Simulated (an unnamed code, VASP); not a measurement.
## KCaF3: VASP beside the unnamed code

File INCAR:

```
SYSTEM = KCaF3
  PREC = Accurate
  ENCUT = 520
  EDIFF = 1E-7
  ISMEAR = 0
  SIGMA = 0.05
  LREAL = .False.
  LASPH = .True.
  NELM = 100
  ALGO = Fast
  ISIF = 2
  LWAVE = .False.
  LCHARG = .False.
  NBANDS = 28
```

The input KPOINTS:

```
Automatic mesh
0
Gamma
  6 6 6
  0 0 0
```

POSCAR

```
KCaF3
1.0
    4.4817260000      0.0000000000      0.0000000000
    0.0000000000      4.4817260000      0.0000000000
    0.0000000000      0.0000000000      4.4817260000
K Ca F
1 1 3
Direct
    0.5000000000      0.5000000000      0.5000000000
    0.0000000000      0.0000000000      0.0000000000
    0.0080514498      0.5080514498      0.0080514498
    0.0080514498      0.0080514498      0.5080514498
    0.5080514498      0.0080514498      0.0080514498
```

Input for the unnamed code:

```yaml
crystal:
  lattice:
    - [4.481726, 0.0, 0.0]
    - [0.0, 4.481726, 0.0]
    - [0.0, 0.0, 4.481726]
  atoms:
    - { symbol: K, position: [0.5, 0.5, 0.5] }
    - { symbol: Ca, position: [0.0, 0.0, 0.0] }
    - { symbol: F, position: [0.0080514498, 0.5080514498, 0.0080514498] }
    - { symbol: F, position: [0.0080514498, 0.0080514498, 0.5080514498] }
    - { symbol: F, position: [0.5080514498, 0.0080514498, 0.0080514498] }
basis:
  ecutwfc: 420
kpoints:
  mp_grid: { grid: [6, 6, 6] }
hamiltonian:
  xc: lda
scf:
  occupations: { method: gaussian, width: 0.05 }
output:
  forces: true
  stress: true
  eigenvalues: true
```

Change from the starting cell: all F atoms moved +0.062 Å, as atom 3 along Cartesian [1 1 1].

Alike in both runs: task single point; functional LDA; k mesh 6 × 6 × 6; occupations gaussian, width 0.05 eV; no spin polarisation.

|  | VASP | unnamed code |
| --- | --- | --- |
| version | VASP 6.6.1 | unnamed code |
| potentials or method | VASP PAW LDA potentials, release 64 (K_sv, Ca_sv, F) | scalar-relativistic, plane waves, PAW |
| plane-wave cutoff (eV) | 520 | 420 |
| valence electrons in the cell | 40 | 40 |

The unnamed code gave:

- gap on the k mesh at the Fermi level (eV): 5.81
- least direct gap on the mesh (eV): 5.99
- pressure (GPa): -5.2
- rms of the force components (eV/Å): 0.134

Problem. Which values does VASP return?

Solution. gap on the k mesh at the Fermi level (eV): 5.82; least direct gap on the mesh (eV): 6.00; pressure (GPa): -5.0; rms of the force components (eV/Å): 0.143.

Atom by atom the forces differ by 0.010 eV/Å (rms over components).

A k mesh can miss the band edges.
